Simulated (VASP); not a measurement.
# EuZn (Pm-3m) in VASP: further runs

The runs below take EuZn through single point, with LDA.

All numbers are computed with VASP 6.6.1; they aren't measurements. Logs are shortened: lines on timing, memory, paths and dates and some standing lists are left out, and cuts for length are marked.

## Step 1: The cell of the first run

Symmetry: Pm-3m, No. 221, cubic system. The conventional cell has a = 3.381 Å, b = 3.381 Å, c = 3.381 Å, α = 90.00°, β = 90.00°, γ = 90.00°. Eu (site symmetry m-3m) has 8 Zn at 2.93 Å and 6 Eu at 3.38 Å within 3.9 Å. Zn (site symmetry m-3m) has 8 Eu at 2.93 Å and 6 Zn at 3.38 Å within 3.9 Å.

## Step 2: Single point, LDA, collinear spin, ferromagnetic start (volume scaled by 0.7)

INCAR reads:

```
SYSTEM = EuZn
PREC     = Accurate       ! precision mode
ENCUT    = 520            ! plane-wave cutoff, eV
EDIFF    = 1E-6           ! SCF threshold, eV
ISMEAR   = -1             ! smearing method
SIGMA    = 0.08           ! smearing width, eV
LREAL    = .False.        ! projectors in reciprocal space
LASPH    = .True.         ! aspherical terms in the spheres
NELM     = 150            ! most SCF steps
ALGO     = Normal         ! electronic algorithm
ISIF     = 2              ! what is computed and relaxed
LWAVE    = .False.        ! write WAVECAR
LCHARG   = .False.        ! write CHGCAR
ISPIN    = 2              ! spin polarisation
MAGMOM   = 7 0            ! initial moments
LORBIT   = 11             ! projections on sites
LMAXMIX  = 6              ! l up to which the mixer works
GGA      = CA             ! functional
NBANDS   = 26             ! bands
```

KPOINTS reads:

```
regular mesh
0
Gamma
  9 9 9
  0 0 0
```

POSCAR reads:

```
EuZn
1.0
    3.3811384386      0.0000000000      0.0000000000
    0.0000000000      3.3811384386      0.0000000000
    0.0000000000      0.0000000000      3.3811384386
Eu Zn
1 1
Direct
    0.0000000000      0.0000000000      0.0000000000
    0.5000000000      0.5000000000      0.5000000000
```

Potentials or basis: VASP PAW PBE potentials, release 64 (Eu, Zn).

On the command line:

```
$ cat potpaw_PBE.64/Eu/POTCAR potpaw_PBE.64/Zn/POTCAR > POTCAR
$ mpirun -np 1 vasp_std > vasp.out
```

OUTCAR:

```text
SYSTEM = EuZn
   PREC = Accurate
   ENCUT = 520
   EDIFF = 1E-6
   ISMEAR = -1
   LREAL = .False.
   LASPH = .True.
   NELM = 150
   ISIF = 2
   ISPIN = 2
   LORBIT = 11
   GGA = CA

 ion  position               nearest neighbor table
   1  0.000  0.000  0.000-   2 2.93   2 2.93   2 2.93   2 2.93   2 2.93   2 2.93   2 2.93   2 2.93

   2  0.500  0.500  0.500-   1 2.93   1 2.93   1 2.93   1 2.93   1 2.93   1 2.93   1 2.93   1 2.93

  LATTYP: Found a simple cubic cell.
 ALAT       =     3.3811384386

  Lattice vectors:

 A1 = (   3.3811384386,   0.0000000000,   0.0000000000)
 A2 = (   0.0000000000,   3.3811384386,   0.0000000000)
 A3 = (   0.0000000000,   0.0000000000,   3.3811384386)

Analysis of symmetry for initial positions (statically):
=====================================================================
 Subroutine PRICEL returns:
 Original cell was already a primitive cell.

 Routine SETGRP: Setting up the symmetry group for a
 simple cubic supercell.

 Subroutine GETGRP returns: Found 48 space group operations
 (whereof 48 operations were pure point group operations)
 out of a pool of 48 trial point group operations.

The static configuration has the point symmetry O_h .

Analysis of symmetry for dynamics (positions and initial velocities):
=====================================================================
 Subroutine PRICEL returns:
 Original cell was already a primitive cell.

 Routine SETGRP: Setting up the symmetry group for a
 simple cubic supercell.

 Subroutine GETGRP returns: Found 48 space group operations
 (whereof 48 operations were pure point group operations)
 out of a pool of 48 trial point group operations.

The dynamic configuration has the point symmetry O_h .

Analysis of structural, dynamic, and magnetic symmetry:
=====================================================================
 Subroutine PRICEL returns:
 Original cell was already a primitive cell.

 Routine SETGRP: Setting up the symmetry group for a
 simple cubic supercell.

 Subroutine GETGRP returns: Found 48 space group operations
 (whereof 48 operations were pure point group operations)
 out of a pool of 48 trial point group operations.

The overall configuration has the point symmetry O_h .

 Subroutine INISYM returns: Found 48 space group operations
 (whereof 48 operations are pure point group operations),
 and found     1 'primitive' translations

[... 109 lines left out ...]
   ISMEAR =    -1;   SIGMA  =   0.08  broadening in eV -4-tet -1-fermi 0-gaus
   EFERMI_NEDOS =   21; number of points for ismear=-14 and -15
   IALGO  =     38    algorithm
   IMIX   =      4    mixing-type and parameters
     AMIX     =   0.40;   BMIX     =  1.00
     AMIX_MAG =   1.60;   BMIX_MAG =  1.00
  volume/ion in A,a.u.               =      19.33       130.42
  Fermi-wavevector in a.u.,A,eV,Ry     =   1.487572  2.811103 30.107914  2.212869
  Thomas-Fermi vector in A             =   2.600715
   LORBIT       =     11    0 simple, 1 ext, 2 COOP (PROOUT), +10 PAW based schemes
   GGA     = CA    functional components
   LHFCALC =     F    Hartree Fock is set to
   AEXX    =    0.0000 exact exchange contribution
   IVDW    =     0    specifies the selected vdW correction
   LEPSILON=     F    determine dielectric tensor
   LRPA    =     F    only Hartree local field effects (RPA)
 spin polarized calculation
  energy-cutoff  :      520.00
  volume of cell :       38.65
 maximum number of plane-waves:      1052
 NGX is ok and might be reduce to    28
   NGX = 13   NGY = 13   NGZ = 13

 number of electron      28.9999997 magnetization       6.9293227

 Free energy of the ion-electron system (eV)
  ---------------------------------------------------
  ext. energy  EPLUGINS =         0.00000000
  ---------------------------------------------------
  free energy    TOTEN  =       -13.69075957 eV

  energy without entropy =      -13.63420513  energy(sigma->0) =      -13.66248235

 E-fermi :   3.7369     XC(G=0): -11.8632

 val. band max:        3.6829479401   @ k =   0.1111   0.1111   0.0000
 cond. band min:       3.7534574772   @ k =   0.3333   0.2222   0.2222
 fundamental gap:      0.0705095371
 Fermi energy:         3.7368638788

 spin component 1

 k-point     1 :       0.0000    0.0000    0.0000
  band No.  band energies     occupation
      1     -37.2718      1.00000
      2     -15.7978      1.00000
      3     -15.7978      1.00000
      4     -15.7978      1.00000
      5      -3.9410      1.00000
      6      -3.9410      1.00000
[... 685 lines left out ...]
     25      13.7885      0.00000
     26      14.9852      0.00000

 [... further k-points ...]

 spin component 2

 k-point     1 :       0.0000    0.0000    0.0000
  band No.  band energies     occupation
      1     -34.5547      1.00000
      2     -13.7159      1.00000
      3     -13.7159      1.00000
      4     -13.7159      1.00000
      5      -3.8973      1.00000
      6      -3.8973      1.00000
[... 685 lines left out ...]
     25      14.7636      0.00000
     26      15.8233      0.00000

 [... further k-points ...]
[... 5 lines left out ...]
  --------------------------------------------------------------------------------------
  -------------------------------------------------------------------------------------
  Total        2.8820460      2.8820460      2.8820460      0.0000000      0.0000000      0.0000000
  in kB      119.4600325    119.4600325    119.4600325      0.0000000      0.0000000      0.0000000
  external PRESSURE =     119.4600325 kB  Pullay stress =       0.0000000 kB

 VOLUME and BASIS-vectors are now :
 -----------------------------------------------------------------------------
  energy-cutoff  :      520.00
  volume of cell :       38.65
      direct lattice vectors                 reciprocal lattice vectors
     3.381138439  0.000000000  0.000000000     0.295758372  0.000000000  0.000000000
     0.000000000  3.381138439  0.000000000     0.000000000  0.295758372  0.000000000
     0.000000000  0.000000000  3.381138439     0.000000000  0.000000000  0.295758372

 POSITION                                       TOTAL-FORCE (eV/Angst)
 -----------------------------------------------------------------------------------
      0.00000      0.00000      0.00000         0.000000      0.000000      0.000000
      1.69057      1.69057      1.69057         0.000000      0.000000      0.000000
 -----------------------------------------------------------------------------------
    total drift:                                0.000000      0.000000      0.000000

  FREE ENERGIE OF THE ION-ELECTRON SYSTEM (eV)
  ---------------------------------------------------
  free  energy   TOTEN  =       -13.6907595694 eV

  energy  without entropy=      -13.6342051263  energy(sigma->0) =      -13.66248235

 total charge

# of ion       s       p       d       f       tot
--------------------------------------------------
    1        2.082   5.666   0.596   6.502  14.845
    2        0.777   0.467   9.698   0.000  10.942
--------------------------------------------------
tot          2.859   6.133  10.294   6.502  25.787

 magnetization (x)

# of ion       s       p       d       f       tot
--------------------------------------------------
    1        0.002  -0.067   0.132   6.454   6.521
    2       -0.012   0.029   0.014   0.000   0.031
--------------------------------------------------
tot         -0.010  -0.037   0.146   6.454   6.552
```

stdout:

```text
POSCAR found type information on POSCAR EuZn
 POSCAR found :  2 types and       2 ions
 scaLAPACK will be used
 -----------------------------------------------------------------------------
|                                                                             |
|                                                                             |
|     You enforced a specific xc type in the INCAR file but a different       |
|     I HOPE YOU KNOW WHAT YOU ARE DOING!                                     |
|                                                                             |
 -----------------------------------------------------------------------------

 LDA part: xc-table for (Slater(with rela. corr.)+CA(PZ))
 , standard interpolation
 POSCAR, INCAR and KPOINTS ok, starting setup
 FFT: planning ... GRIDC
 FFT: planning ... GRID_SOFT
 FFT: planning ... GRID
 WAVECAR not read
 entering main loop
```

Wall time 39 s (1 thread of Intel Xeon 6975P-C (Granite Rapids), shared host); peak memory 0.2 GiB.

What came out:

| Quantity | Value |
| --- | --- |
| Free energy | -13.6908 eV |
| Pressure | 11.9 GPa |
| Net moment | 6.93 μB per cell |
| Site moments | Eu +6.52; Zn +0.03 μB |
| Valence electrons inside the program's atomic spheres | Eu 14.85; Zn 10.94 |

Levels at points of the mesh, in eV from the Fermi level:
Spin up:
| k point | band 14 | band 15 | band 16 | band 17 | band 18 | band 19 | band 20 | band 21 | band 22 | band 23 |
| --- | --- | --- | --- | --- | --- | --- | --- | --- | --- | --- |
| (0.00, 0.00, 0.00) | -0.50 | -0.50 | -0.50 | -0.38 | -0.18 | -0.18 | 6.02 | 6.02 | 6.02 | 6.10 |
Spin down:
```
           k point  band 8  band 9  band 10  band 11  band 12  band 13  band 14  band 15
(0.00, 0.00, 0.00)   -7.34   -7.34    -7.13     0.57     0.57     3.42     3.42     3.42
```

Caveat: the PAW data sets were made with another functional, which shifts forces and pressure a little; spin-orbit coupling is left out, which moves the levels of the heavy elements; without U or exact exchange the f levels are misplaced, which can shift volumes. The state reached can hang on the start; a lower one may exist.

## Step 3: Single point, LDA, collinear spin, ferromagnetic start (volume scaled by 0.76)

INCAR reads:

```
SYSTEM = EuZn
PREC = Accurate
ENCUT = 520
EDIFF = 1E-7
ISMEAR = -1
SIGMA = 0.08
LREAL = .FALSE.
LASPH = .TRUE.
NELM = 150
ALGO = Normal
ISIF = 2
LWAVE = .FALSE.
LCHARG = .FALSE.
ISPIN = 2
MAGMOM = 7 0
LORBIT = 11
LMAXMIX = 6
GGA = CA
NBANDS = 26
```

KPOINTS reads:

```
Automatic mesh
0
G
  9 9 9
  0 0 0
```

POSCAR reads:

```
EuZn
1.0
    3.4751066471      0.0000000000      0.0000000000
    0.0000000000      3.4751066471      0.0000000000
    0.0000000000      0.0000000000      3.4751066471
Eu Zn
1 1
Direct
    0.0000000000      0.0000000000      0.0000000000
    0.5000000000      0.5000000000      0.5000000000
```

Potentials or basis: VASP PAW PBE potentials, release 64 (Eu, Zn).

On the command line:

```
$ cat potpaw_PBE.64/Eu/POTCAR potpaw_PBE.64/Zn/POTCAR > POTCAR
$ mpirun -np 1 vasp_std > vasp.out
```

Wall time 47 s (1 thread of Intel Xeon 6975P-C (Granite Rapids), shared host); peak memory 0.2 GiB.

Results (log left out):

* Free energy: -13.8644 eV
* Pressure: 5.2 GPa
* Net moment: 6.95 μB per cell
* Site moments: Eu +6.53; Zn +0.03 μB
* Valence electrons inside the program's atomic spheres: Eu 14.78; Zn 10.88

Levels at points of the mesh, in eV from the Fermi level:
Spin up:
```tsv
k point	band 16	band 17	band 18	band 19	band 20	band 21
(0.00, 0.00, 0.00)	-0.47	-0.37	-0.07	-0.07	5.63	5.63
```
Spin down:
```tsv
k point	band 8	band 9	band 10	band 11	band 12	band 13	band 14	band 15
(0.00, 0.00, 0.00)	-7.22	-7.22	-6.91	0.65	0.65	3.42	3.42	3.42
```

Caveat: the PAW data sets were made with another functional, which shifts forces and pressure a little; spin-orbit coupling is left out, which moves the levels of the heavy elements; without U or exact exchange the f levels are misplaced, which can shift volumes. The state reached can hang on the start; a lower one may exist.

## Step 4: Single point, LDA, collinear spin, ferromagnetic start (volume scaled by 0.76)

INCAR reads:

```
PREC = Accurate
ENCUT = 520
EDIFF = 1E-6
ISMEAR = -1
SIGMA = 0.08
LREAL = F
LASPH = T
NELM = 150
ALGO = Normal
ISIF = 2
LWAVE = F
LCHARG = F
ISPIN = 2
MAGMOM = 7 0
LORBIT = 11
LMAXMIX = 6
GGA = CA
NBANDS = 26
```

KPOINTS reads:

```
Automatic mesh
0
Gamma
  9 9 9
```

POSCAR is that of step 3.

On the command line:

```
$ cat potpaw_PBE.64/Eu/POTCAR potpaw_PBE.64/Zn/POTCAR > POTCAR
$ mpirun -np 1 vasp_std > vasp.out
```

Run time: 44 s. Hardware: 1 thread of Intel Xeon 6975P-C (Granite Rapids), shared host; peak memory 0.2 GiB.

Results (log left out):

```yaml
Free_energy: -13.8644 eV
Pressure: 5.2 GPa
Net_moment: 6.95 μB per cell
Site_moments: Eu +6.53; Zn +0.03 μB
Valence_electrons_inside_the_program's_atomic_spheres: Eu 14.78; Zn 10.88
```

Levels at points of the mesh, in eV from the Fermi level:
Spin up:
```
           k point  band 16  band 17  band 18  band 19  band 20  band 21
(0.00, 0.00, 0.00)    -0.47    -0.37    -0.07    -0.07     5.63     5.63
```
Spin down:
```csv
k point,band 8,band 9,band 10,band 11,band 12,band 13,band 14,band 15
"(0.00, 0.00, 0.00)",-7.22,-7.22,-6.91,0.65,0.65,3.42,3.42,3.42
```

Caveat: the PAW data sets were made with another functional, which shifts forces and pressure a little; spin-orbit coupling is left out, which moves the levels of the heavy elements; without U or exact exchange the f levels are misplaced, which can shift volumes. The state reached can hang on the start; a lower one may exist.

## Step 5: Single point, LDA, collinear spin, ferromagnetic start (volume scaled by 0.82)

INCAR reads:

```
SYSTEM = EuZn
PREC     = Accurate       ! precision mode
ENCUT    = 520            ! plane-wave cutoff, eV
EDIFF    = 1E-7           ! SCF threshold, eV
ISMEAR   = -1             ! smearing method
SIGMA    = 0.08           ! smearing width, eV
LREAL    = .FALSE.        ! projectors in reciprocal space
LASPH    = .TRUE.         ! aspherical terms in the spheres
NELM     = 150            ! most SCF steps
ALGO     = Normal         ! electronic algorithm
ISIF     = 2              ! what is computed and relaxed
LWAVE    = .FALSE.        ! write WAVECAR
LCHARG   = .FALSE.        ! write CHGCAR
ISPIN    = 2              ! spin polarisation
MAGMOM   = 7 0            ! initial moments
LORBIT   = 11             ! projections on sites
LMAXMIX  = 6              ! l up to which the mixer works
GGA      = CA             ! functional
NBANDS   = 26             ! bands
```

KPOINTS reads:

```
regular mesh
0
G
  9 9 9
  0 0 0
```

POSCAR reads:

```
EuZn
1.0
    3.5642505381      0.0000000000      0.0000000000
    0.0000000000      3.5642505381      0.0000000000
    0.0000000000      0.0000000000      3.5642505381
Eu Zn
1 1
Direct
    0.0000000000      0.0000000000      0.0000000000
    0.5000000000      0.5000000000      0.5000000000
```

Potentials or basis: VASP PAW PBE potentials, release 64 (Eu, Zn).

On the command line:

```
$ cat potpaw_PBE.64/Eu/POTCAR potpaw_PBE.64/Zn/POTCAR > POTCAR
$ mpirun -np 1 vasp_std > vasp.out
```

OUTCAR:

```text
SYSTEM = EuZn
   PREC = Accurate
   ENCUT = 520
   EDIFF = 1E-7
   ISMEAR = -1
   LREAL = .FALSE.
   LASPH = .TRUE.
   NELM = 150
   ISIF = 2
   ISPIN = 2
   LORBIT = 11
   GGA = CA

 ion  position               nearest neighbor table
   1  0.000  0.000  0.000-   2 3.09   2 3.09   2 3.09   2 3.09   2 3.09   2 3.09   2 3.09   2 3.09

   2  0.500  0.500  0.500-   1 3.09   1 3.09   1 3.09   1 3.09   1 3.09   1 3.09   1 3.09   1 3.09

  LATTYP: Found a simple cubic cell.
 ALAT       =     3.5642505381
[... 1611 lines left out ...]

 VOLUME and BASIS-vectors are now :
 -----------------------------------------------------------------------------
  energy-cutoff  :      520.00
  volume of cell :       45.28
      direct lattice vectors                 reciprocal lattice vectors
     3.564250538  0.000000000  0.000000000     0.280563891  0.000000000  0.000000000
     0.000000000  3.564250538  0.000000000     0.000000000  0.280563891  0.000000000
     0.000000000  0.000000000  3.564250538     0.000000000  0.000000000  0.280563891

 POSITION                                       TOTAL-FORCE (eV/Angst)
 -----------------------------------------------------------------------------------
      0.00000      0.00000      0.00000         0.000000      0.000000      0.000000
      1.78213      1.78213      1.78213         0.000000      0.000000      0.000000
 -----------------------------------------------------------------------------------
    total drift:                                0.000000      0.000000      0.000000

  FREE ENERGIE OF THE ION-ELECTRON SYSTEM (eV)
  ---------------------------------------------------
  free  energy   TOTEN  =       -13.9239871308 eV

  energy  without entropy=      -13.8663112665  energy(sigma->0) =      -13.89514920

 total charge

# of ion       s       p       d       f       tot
--------------------------------------------------
    1        2.070   5.665   0.459   6.541  14.734
    2        0.742   0.391   9.695   0.000  10.828
--------------------------------------------------
tot          2.812   6.056  10.154   6.541  25.562

 magnetization (x)

# of ion       s       p       d       f       tot
--------------------------------------------------
    1        0.000  -0.073   0.103   6.511   6.541
    2       -0.014   0.027   0.007   0.000   0.021
--------------------------------------------------
tot         -0.013  -0.046   0.110   6.511   6.563
```

stdout:

```text
POSCAR found type information on POSCAR EuZn
 POSCAR found :  2 types and       2 ions
 scaLAPACK will be used
 -----------------------------------------------------------------------------
|                                                                             |
|                                                                             |
|     You enforced a specific xc type in the INCAR file but a different       |
|     I HOPE YOU KNOW WHAT YOU ARE DOING!                                     |
|                                                                             |
 -----------------------------------------------------------------------------

 LDA part: xc-table for (Slater(with rela. corr.)+CA(PZ))
 , standard interpolation
 POSCAR, INCAR and KPOINTS ok, starting setup
 FFT: planning ... GRIDC
 FFT: planning ... GRID_SOFT
 FFT: planning ... GRID
 WAVECAR not read
 entering main loop
```

It took 87 s on 1 thread of AMD EPYC 7R43 (Zen 3), shared host; peak memory 0.17 GiB.

Results:

```yaml
Free_energy: -13.9240 eV
Pressure: 0.7 GPa
Band_gap_on_the_k_mesh: zero (filled and empty bands overlap)
Net_moment: 6.96 μB per cell
Site_moments: Eu +6.54; Zn +0.02 μB
Valence_electrons_inside_the_program's_atomic_spheres: Eu 14.73; Zn 10.83
```

Caveat: the PAW data sets were made with another functional, which shifts forces and pressure a little; spin-orbit coupling is left out, which moves the levels of the heavy elements; without U or exact exchange the f levels are misplaced, which can shift volumes.

(Part 1 of 2 ends here.)
